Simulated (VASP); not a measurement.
# AlSi63H (a cell with a defect) in VASP: a series of runs

AlSi63H (a cell with a defect) is run at these levels: HSE06; tasks: single point.

Program: VASP 6.6.1. These are calculated values, not measurements. Logs are shortened: lines on timing, memory, paths and dates and some standing lists are left out, and cuts for length are marked.

**1. The cell of the first run**

The cell holds a defect, 65 atoms: a = 10.940 Å, b = 10.940 Å, c = 10.940 Å, α = 90.00°, β = 90.00°, γ = 90.00°.

**2. Single point, HSE06**

Contents of POSCAR:

```
AlSi63H
1.0
   10.9395664800      0.0000000000      0.0000000000
    0.0000000000     10.9395664800      0.0000000000
    0.0000000000      0.0000000000     10.9395664800
Si Al H
63 1 1
Direct
   -0.0028309880     -0.0039757010      0.2486824260
   -0.0031738630      0.2484970750     -0.0042372410
    0.2510668960      0.0010280760      0.0010467780
    0.2305731140      0.2345531470      0.2343344160
    0.1192564610      0.1183137360      0.3757176530
    0.1188839640      0.3754565620      0.1179242570
    0.3794275750      0.1244835910      0.1244441560
    0.0009657670     -0.0006037540      0.7496651690
    0.0005129460      0.2504913760      0.4998020940
    0.2507497350     -0.0013242740      0.4997509030
    0.2508198920      0.2497727990      0.7493567120
    0.1259964240      0.1246306620      0.8742912830
    0.1255129830      0.3756734180      0.6255439850
    0.3755730980      0.1225519810      0.6263594710
    0.3756703520      0.3748724040      0.8740246930
    0.0004988380      0.4996484280      0.2503695770
    0.0010048530      0.7497009910     -0.0005070190
    0.2507038580      0.4996200910     -0.0012488210
    0.2508302250      0.7492711490      0.2498363330
    0.1255137800      0.6253578380      0.3756289250
    0.1260597700      0.8743175580      0.1247424540
    0.3755783980      0.6261530350      0.1227353330
    0.3756774040      0.8740029900      0.3748933780
   -0.0000215980      0.4992123910      0.7493512860
   -0.0000392670      0.7491889090      0.4991747380
    0.2473338180      0.5079933010      0.5080695460
    0.2504573660      0.7532111660      0.7532116650
    0.1252799030      0.6246492250      0.8742362430
    0.1252075270      0.8741098060      0.6246111170
    0.3751262340      0.6297014400      0.6296952720
    0.3757286690      0.8767864800      0.8768604750
    0.5018691110     -0.0010236040      0.2514892090
    0.5019080890      0.2515556650     -0.0009715670
    0.7497567420     -0.0007426980     -0.0006630920
    0.7506321060      0.2496053930      0.2496600960
    0.6288737710      0.1222521210      0.3757380640
    0.6288639470      0.3757727860      0.1224005520
    0.8744128120      0.1240922720      0.1241905510
    0.8752490920      0.3745716760      0.3745955460
    0.5001136690     -0.0014023560      0.7504495100
    0.5070519740      0.2412011010      0.5056164610
    0.7527494110     -0.0013433460      0.5004381120
    0.7511788170      0.2501918900      0.7507253810
    0.6253142260      0.1245095890      0.8743061310
    0.6270241600      0.3730979120      0.6261624830
    0.8761953890      0.1252992550      0.6255442810
    0.8749436920      0.3754712220      0.8733052680
    0.5072445180      0.5056847360      0.2415453650
    0.5000342990      0.7502619510     -0.0013626270
    0.7527028210      0.5004100800     -0.0012998470
    0.7513532450      0.7508816070      0.2501895510
    0.6272702200      0.6263489260      0.3731895550
    0.6252590550      0.8741878150      0.1244711180
    0.8762003230      0.6255377370      0.1252964910
    0.8751550220      0.8734187150      0.3754775080
    0.5008860980      0.4998610420      0.7494800320
    0.5009374810      0.7495163750      0.4999063580
    0.7497919270      0.4992426460      0.4992913640
    0.7506022460      0.7494889240      0.7495273530
    0.6258630210      0.6245826390      0.8746677800
    0.6258866290      0.8746842890      0.6246625950
    0.8750763310      0.6241713910      0.6242492580
    0.8755743070      0.8745701100      0.8746119670
    0.3984079590      0.3950298020      0.3951777630
    0.2594338100      0.3068118950      0.3042526410
```

Contents of INCAR.step1:

```
SYSTEM = AlSi63H
PREC = Accurate
ENCUT = 520
EDIFF = 1E-5
ISMEAR = -1
SIGMA = 0.01
LREAL = Auto
LASPH = .True.
NELM = 100
ALGO = Normal
ISIF = 2
LWAVE = .True.
GGA = PE
NBANDS = 166
LUSENCCL = .False.
```

Contents of INCAR.step2:

```
SYSTEM = AlSi63H
PREC = Accurate
ENCUT = 520
EDIFF = 1E-7
ISMEAR = -1
SIGMA = 0.01
LREAL = Auto
LASPH = .True.
NELM = 100
ALGO = Normal
ISIF = 2
LWAVE = .False.
LCHARG = .True.
GGA = PE
LHFCALC = .True.
HFSCREEN = 0.2079
PRECFOCK = Fast
LELF = .True.
LVHAR = .True.
ISTART = 1
NBANDS = 166
LUSENCCL = .False.
```

Contents of KPOINTS:

```
regular mesh
0
Gamma
  1 1 1
  0 0 0
```

Potentials or basis: VASP PAW PBE potentials, release 64 (Si, Al, H).

Run with:

```bash
cat potpaw_PBE.64/Si/POTCAR potpaw_PBE.64/Al/POTCAR potpaw_PBE.64/H/POTCAR > POTCAR
cp INCAR.step1 INCAR
mpirun -np 1 vasp_gam > vasp.out
cp INCAR.step2 INCAR
mpirun -np 1 vasp_gam > vasp.out
```

OUTCAR:

```text
SYSTEM = AlSi63H
   PREC = Accurate
   ENCUT = 520
   EDIFF = 1E-7
   ISMEAR = -1
   LREAL = Auto
   LASPH = .True.
   NELM = 100
   ISIF = 2
   GGA = PE
   LHFCALC = .True.
   HFSCREEN = 0.2079
   PRECFOCK = Fast
   ISTART = 1

 ion  position               nearest neighbor table
   1  0.997  0.996  0.249-  55 2.35   5 2.35  21 2.37  38 2.37
   2  0.997  0.248  0.996-   6 2.34  47 2.35  12 2.37  38 2.37
   3  0.251  0.001  0.001-  31 2.36   7 2.37  21 2.37  12 2.37
   4  0.231  0.235  0.234-  65 1.14   6 2.34   5 2.34   7 2.36  64 3.09
   5  0.119  0.118  0.376-   4 2.34   1 2.35   9 2.37  10 2.37
   6  0.119  0.375  0.118-   4 2.34   2 2.34  16 2.37  18 2.37
   7  0.379  0.124  0.124-   4 2.36  33 2.37  32 2.37   3 2.37
   8  0.001  0.999  0.750-  29 2.37  46 2.37  12 2.37  63 2.37
   9  0.001  0.250  0.500-  39 2.37  46 2.37   5 2.37  13 2.37
  10  0.251  0.999  0.500-  23 2.37  29 2.37  14 2.37   5 2.37
[... 51 lines left out ...]
  62  0.875  0.624  0.624-  24 2.37  25 2.37  59 2.37  58 2.37
  63  0.876  0.875  0.875-  59 2.37   8 2.37  17 2.37  34 2.37
  64  0.398  0.395  0.395-  65 2.06  41 2.39  48 2.39  26 2.40   4 3.09
  65  0.259  0.307  0.304-   4 1.14  64 2.06

  LATTYP: Found a simple cubic cell.
 ALAT       =    10.9395664800

  Lattice vectors:

 A1 = (  10.9395664800,   0.0000000000,   0.0000000000)
 A2 = (   0.0000000000,  10.9395664800,   0.0000000000)
 A3 = (   0.0000000000,   0.0000000000,  10.9395664800)

Analysis of symmetry for initial positions (statically):
=====================================================================
 Subroutine PRICEL returns:
 Original cell was already a primitive cell.

 Routine SETGRP: Setting up the symmetry group for a
 simple cubic supercell.

 Subroutine GETGRP returns: Found  1 space group operations
 (whereof  1 operations were pure point group operations)
 out of a pool of 48 trial point group operations.

The static configuration has the point symmetry C_1 .

Analysis of symmetry for dynamics (positions and initial velocities):
=====================================================================
 Subroutine PRICEL returns:
 Original cell was already a primitive cell.

 Routine SETGRP: Setting up the symmetry group for a
 simple cubic supercell.

 Subroutine GETGRP returns: Found  1 space group operations
 (whereof  1 operations were pure point group operations)
 out of a pool of 48 trial point group operations.

The dynamic configuration has the point symmetry C_1 .

 Subroutine INISYM returns: Found  1 space group operations
 (whereof  1 operations are pure point group operations),
 and found     1 'primitive' translations

----------------------------------------------------------------------------------------

                                     Primitive cell

  volume of cell :    1309.1829

  direct lattice vectors                    reciprocal lattice vectors
    10.939566480  0.000000000  0.000000000     0.091411301  0.000000000  0.000000000
     0.000000000 10.939566480  0.000000000     0.000000000  0.091411301  0.000000000
     0.000000000  0.000000000 10.939566480     0.000000000  0.000000000  0.091411301

  length of vectors
    10.939566480 10.939566480 10.939566480     0.091411301  0.091411301  0.091411301

  position of ions in fractional coordinates (direct lattice)
     0.997169012  0.996024299  0.248682426
     0.996826137  0.248497075  0.995762759
     0.251066896  0.001028076  0.001046778
     0.230573114  0.234553147  0.234334416
     0.119256461  0.118313736  0.375717653
     0.118883964  0.375456562  0.117924257
[... 57 lines left out ...]
     0.398407959  0.395029802  0.395177763
     0.259433810  0.306811895  0.304252641

  ion indices of the primitive-cell ions
   primitive index   ion index
                 1           1
                 2           2
                 3           3
                 4           4
                 5           5
                 6           6
[... 57 lines left out ...]
                64          64
                65          65

[... 48 lines left out ...]
   IMIX   =      1    mixing-type and parameters
     AMIX     =   0.40;   BMIX     =  1.00
     AMIX_MAG =   1.60;   BMIX_MAG =  1.00
  volume/ion in A,a.u.               =      20.14       135.92
  Fermi-wavevector in a.u.,A,eV,Ry     =   0.950214  1.795644 12.284788  0.902906
  Thomas-Fermi vector in A             =   2.078570
   LORBIT       =      0    0 simple, 1 ext, 2 COOP (PROOUT), +10 PAW based schemes
   GGA     = PE    functional components
   LHFCALC =     T    Hartree Fock is set to
   PRECFOCK=fast      Normal, Fast or Accurate (Low or Medium for compatibility)
   ENCUT4O =  -1.0   cutoff for four orbital integrals eV
   NKREDX  =     1    reduce k-point grid by
   NKREDY  =     1    reduce k-point grid by
   NKREDZ  =     1    reduce k-point grid by
   AEXX    =    0.2500 exact exchange contribution
   HFSCREEN=    0.2079 screening length (either q_TF or 0.3 A-1)
   HFSCREENC=   0.2079 screening length for correlation (either q_TF or 0.3 A-1)
   ENCUTFOCK=  -1.0 apply spherical cutoff to Coloumb kernel
   IVDW    =     0    specifies the selected vdW correction
   LEPSILON=     F    determine dielectric tensor
   LRPA    =     F    only Hartree local field effects (RPA)
 non-spin polarized calculation
  energy-cutoff  :      520.00
  volume of cell :     1309.18
 maximum number of plane-waves:     17637
 NGX is ok and might be reduce to    84
  NGX = 42; NGY = 42; NGZ = 42

 number of electron     255.9999979 magnetization

 Free energy of the ion-electron system (eV)
  ---------------------------------------------------
  ext. energy  EPLUGINS =         0.00000000
  ---------------------------------------------------
  free energy    TOTEN  =      -394.59215899 eV

  energy without entropy =     -394.59215899  energy(sigma->0) =     -394.59215899

 E-fermi :   5.5961     XC(G=0):  -7.7622

 val. band max:        5.3078343279   @ k =   0.0000   0.0000   0.0000
 cond. band min:       6.5464848128   @ k =   0.0000   0.0000   0.0000
 fundamental gap:      1.2386504849
 Fermi energy:         5.5961012808

 k-point     1 :       0.0000    0.0000    0.0000
  band No.  band energies     occupation
      1      -7.8712      2.00000
      2      -6.9606      2.00000
      3      -6.6956      2.00000
      4      -6.6939      2.00000
      5      -6.6682      2.00000
      6      -6.6661      2.00000
[... 132 lines left out ...]
    139       7.1390      0.00000
    140       7.1507      0.00000
 [bands above 140 left out]

------------------------ aborting loop because EDIFF is reached ----------------------------------------

  FORCE on cell =-STRESS in cart. coord.  units (eV):
  Direction    XX          YY          ZZ          XY          YZ          ZX
  --------------------------------------------------------------------------------------
  -------------------------------------------------------------------------------------
  Total       -1.0102452      3.9226519      3.5742435      3.2916877      5.8516262      3.2508777
  in kB       -1.2363375      4.8005392      4.3741571      4.0283655      7.1612168      3.9784223
  external PRESSURE =       2.6461196 kB  Pullay stress =       0.0000000 kB

 VOLUME and BASIS-vectors are now :
 -----------------------------------------------------------------------------
  energy-cutoff  :      520.00
  volume of cell :     1309.18
      direct lattice vectors                 reciprocal lattice vectors
    10.939566480  0.000000000  0.000000000     0.091411301  0.000000000  0.000000000
     0.000000000 10.939566480  0.000000000     0.000000000  0.091411301  0.000000000
     0.000000000  0.000000000 10.939566480     0.000000000  0.000000000  0.091411301

 POSITION                                       TOTAL-FORCE (eV/Angst)
 -----------------------------------------------------------------------------------
     10.90860     10.89607      2.72048        -0.025005     -0.024040      0.093767
     10.90485      2.71845     10.89321        -0.023998      0.096061     -0.026411
      2.74656      0.01125      0.01145         0.038687     -0.009668     -0.008530
      2.52237      2.56591      2.56352        -3.755558     -8.772655     -8.493744
      1.30461      1.29430      4.11019        -0.099230     -0.127788     -0.114078
      1.30054      4.10733      1.29004        -0.108184     -0.113999     -0.137982
[... 57 lines left out ...]
      4.35841      4.32145      4.32307        -0.360376     -0.134276     -0.143350
      2.83809      3.35639      3.32839         4.622167      9.341754      9.089028
 -----------------------------------------------------------------------------------
    total drift:                                0.014607     -0.007470     -0.000812

  FREE ENERGIE OF THE ION-ELECTRON SYSTEM (eV)
  ---------------------------------------------------
  free  energy   TOTEN  =      -394.5921589887 eV

  energy  without entropy=     -394.5921589887  energy(sigma->0) =     -394.59215899
```

Run time: 7.4 min. Hardware: 1 × NVIDIA H100 80GB with 1 thread of AMD EPYC 7R13 (Zen 3), shared host; peak memory 1.7 GiB.

Results:

```yaml
Free_energy: -394.5922 eV
Pressure: 0.3 GPa
Largest_force: 13.829 eV/Å
Band_gap_on_the_k_mesh: 1.24 eV
```

Forces on the atoms (eV/Å):
```
Si  -0.025 -0.024  0.094
Si  -0.024  0.096 -0.026
Si   0.039 -0.010 -0.009
Si  -3.756 -8.773 -8.494
Si  -0.099 -0.128 -0.114
Si  -0.108 -0.114 -0.138
Si  -0.053  0.020  0.018
Si   0.005  0.004  0.007
Si   0.009 -0.008 -0.009
Si  -0.011  0.004 -0.011
Si   0.002  0.001  0.000
Si  -0.010  0.000  0.011
Si  -0.020  0.000  0.010
Si  -0.004 -0.013  0.007
Si   0.001  0.002  0.003
Si   0.008 -0.008 -0.006
Si   0.004  0.008  0.002
Si  -0.010 -0.011  0.004
Si   0.002  0.001  0.001
Si  -0.020  0.012  0.002
Si  -0.010  0.011 -0.001
Si  -0.003  0.008 -0.013
Si   0.001  0.003  0.002
Si  -0.007 -0.002  0.012
Si  -0.006  0.011 -0.003
Si  -0.093 -0.115 -0.115
Si  -0.039 -0.011 -0.010
Si   0.001 -0.001  0.007
Si   0.002  0.009 -0.002
Si   0.088 -0.023 -0.023
Si  -0.004 -0.008 -0.008
Si  -0.005  0.003 -0.010
Si  -0.006 -0.010  0.004
Si   0.008  0.004  0.003
Si   0.000  0.002  0.002
Si   0.006 -0.009 -0.007
Si   0.007 -0.008 -0.010
Si   0.015 -0.004 -0.005
Si   0.005 -0.001  0.000
Si   0.004 -0.001  0.009
Si  -0.066 -0.060 -0.066
Si   0.009 -0.006  0.001
Si  -0.007 -0.019 -0.007
Si   0.002  0.003  0.003
Si  -0.017  0.075 -0.009
Si   0.007  0.001  0.002
Si  -0.009 -0.032 -0.016
Si  -0.070 -0.068 -0.064
Si   0.003  0.007 -0.001
Si   0.008  0.001 -0.005
Si  -0.010 -0.009 -0.021
Si  -0.019 -0.009  0.077
Si   0.000  0.005  0.004
Si   0.008  0.001  0.002
Si  -0.008 -0.013 -0.029
Si  -0.004 -0.008  0.008
Si  -0.005  0.009 -0.008
Si   0.006 -0.006 -0.007
Si  -0.001 -0.001  0.000
Si   0.003  0.002  0.006
Si   0.004  0.005  0.003
Si   0.009  0.000  0.001
Si   0.004 -0.001  0.000
Al  -0.360 -0.134 -0.143
H    4.622  9.342  9.089
```

Stress tensor (GPa, compression positive):
```
-0.12  0.40  0.40
 0.40  0.48  0.72
 0.40  0.72  0.44
```

Caveat: the k points lie up to 0.57 Å⁻¹ apart; the PAW data sets were made with another functional, which shifts forces and pressure a little.

**3. Single point, HSE06**

POSCAR: that of step 2 with these lines changed.

```diff
@@ -11,3 +11,3 @@
     0.2510668960      0.0010280760      0.0010467780
-    0.2305731140      0.2345531470      0.2343344160
+    0.2304933410      0.2344052760      0.2341906380
     0.1192564610      0.1183137360      0.3757176530
@@ -72,2 +72,2 @@
     0.3984079590      0.3950298020      0.3951777630
-    0.2594338100      0.3068118950      0.3042526410
+    0.2638547760      0.3122340660      0.3096107110
```

Contents of INCAR.step1:

```
PREC     = Accurate       # precision mode
ENCUT    = 520            # plane-wave cutoff, eV
EDIFF    = 1E-5           # SCF threshold, eV
ISMEAR   = -1             # smearing method
SIGMA    = 0.01           # smearing width, eV
LREAL    = Auto         
LASPH    = True           # aspherical terms in the spheres
NELM     = 80             # most SCF steps
ALGO     = Normal         # electronic algorithm
ISIF     = 2              # what is computed and relaxed
LWAVE    = True           # write WAVECAR
LCHARG   = False          # write CHGCAR
NBANDS   = 166            # bands
GGA      = PE             # functional
LUSENCCL = False
```

Contents of INCAR.step2:

```
PREC     = Accurate       # precision mode
ENCUT    = 520            # plane-wave cutoff, eV
EDIFF    = 1E-6           # SCF threshold, eV
ISMEAR   = -1             # smearing method
SIGMA    = 0.01           # smearing width, eV
LREAL    = Auto         
LASPH    = True           # aspherical terms in the spheres
NELM     = 80             # most SCF steps
ALGO     = Normal         # electronic algorithm
ISIF     = 2              # what is computed and relaxed
LWAVE    = False          # write WAVECAR
LCHARG   = False          # write CHGCAR
GGA      = PE             # functional
LHFCALC  = True           # exact exchange
HFSCREEN = 0.2079         # screening, 1/A
PRECFOCK = Fast         
NBANDS   = 166            # bands
ISTART   = 1            
LUSENCCL = False
```

Contents of KPOINTS:

```
Automatic mesh
0
Gamma
  1 1 1
```

Potentials or basis: VASP PAW PBE potentials, release 64 (Si, Al, H).

Run with:

```bash
cat potpaw_PBE.64/Si/POTCAR potpaw_PBE.64/Al/POTCAR potpaw_PBE.64/H/POTCAR > POTCAR
cp INCAR.step1 INCAR
mpirun -np 1 vasp_gam > vasp.out
cp INCAR.step2 INCAR
mpirun -np 1 vasp_gam > vasp.out
```

Run time: 4.7 min. Hardware: 1 × NVIDIA H100 80GB with 1 thread of AMD EPYC 7R13 (Zen 3), shared host; peak memory 1.7 GiB.

It converged, with:

| Item | Value |
| --- | --- |
| Free energy | -395.6417 eV |
| Pressure | 0.0 GPa |
| Largest force | 8.109 eV/Å |
| Band gap on the k mesh | 1.24 eV |

Forces on the atoms (eV/Å):
```
Si  -0.019 -0.018  0.075
Si  -0.018  0.076 -0.021
Si   0.035 -0.008 -0.007
Si  -2.269 -4.918 -4.768
Si  -0.075 -0.094 -0.090
Si  -0.082 -0.090 -0.101
Si  -0.046  0.010  0.009
Si   0.004  0.004  0.005
Si   0.007 -0.007 -0.007
Si  -0.008  0.003 -0.008
Si   0.001  0.001  0.001
Si  -0.008  0.000  0.008
Si  -0.015  0.002  0.008
Si  -0.002 -0.010  0.005
Si   0.002  0.001  0.002
Si   0.006 -0.005 -0.005
Si   0.004  0.006  0.002
Si  -0.008 -0.008  0.003
Si   0.001  0.001  0.001
Si  -0.015  0.010  0.003
Si  -0.008  0.009 -0.001
Si  -0.001  0.006 -0.010
Si   0.001  0.002  0.002
Si  -0.005 -0.002  0.010
Si  -0.004  0.009 -0.003
Si  -0.069 -0.089 -0.089
Si  -0.027 -0.009 -0.008
Si   0.001 -0.001  0.005
Si   0.002  0.007 -0.001
Si   0.065 -0.019 -0.019
Si  -0.006 -0.007 -0.007
Si  -0.004  0.004 -0.008
Si  -0.005 -0.008  0.004
Si   0.007  0.003  0.003
Si  -0.001  0.002  0.001
Si   0.005 -0.007 -0.005
Si   0.005 -0.005 -0.008
Si   0.012 -0.003 -0.004
Si   0.005 -0.001 -0.001
Si   0.003 -0.001  0.008
Si  -0.051 -0.044 -0.050
Si   0.007 -0.004  0.000
Si  -0.005 -0.012 -0.004
Si   0.002  0.002  0.001
Si  -0.013  0.056 -0.006
Si   0.004  0.000  0.002
Si  -0.007 -0.026 -0.013
Si  -0.054 -0.052 -0.048
Si   0.003  0.006 -0.001
Si   0.006  0.001 -0.004
Si  -0.007 -0.007 -0.015
Si  -0.015 -0.007  0.057
Si   0.000  0.004  0.004
Si   0.006  0.001  0.001
Si  -0.007 -0.009 -0.023
Si  -0.003 -0.005  0.007
Si  -0.004  0.008 -0.005
Si   0.005 -0.004 -0.005
Si  -0.001  0.000  0.000
Si   0.003  0.002  0.005
Si   0.003  0.004  0.002
Si   0.008  0.000  0.000
Si   0.003 -0.001 -0.001
Al  -0.359 -0.145 -0.154
H    3.005  5.386  5.264
```

Stress tensor (GPa, compression positive):
```
-0.17  0.28  0.28
 0.28  0.15  0.41
 0.28  0.41  0.13
```

Levels at points of the mesh, in eV from the valence-band top:
| k point | band 124 | band 125 | band 126 | band 127 | band 128 | band 129 | band 130 | band 131 | band 132 | band 133 |
| --- | --- | --- | --- | --- | --- | --- | --- | --- | --- | --- |
| (0.00, 0.00, 0.00) | -0.95 | -0.94 | -0.11 | 0.00 | 0.00 | 1.24 | 1.30 | 1.33 | 1.34 | 1.36 |

Caveat: the k points lie up to 0.57 Å⁻¹ apart; the PAW data sets were made with another functional, which shifts forces and pressure a little.

[end of part 1 of 2]
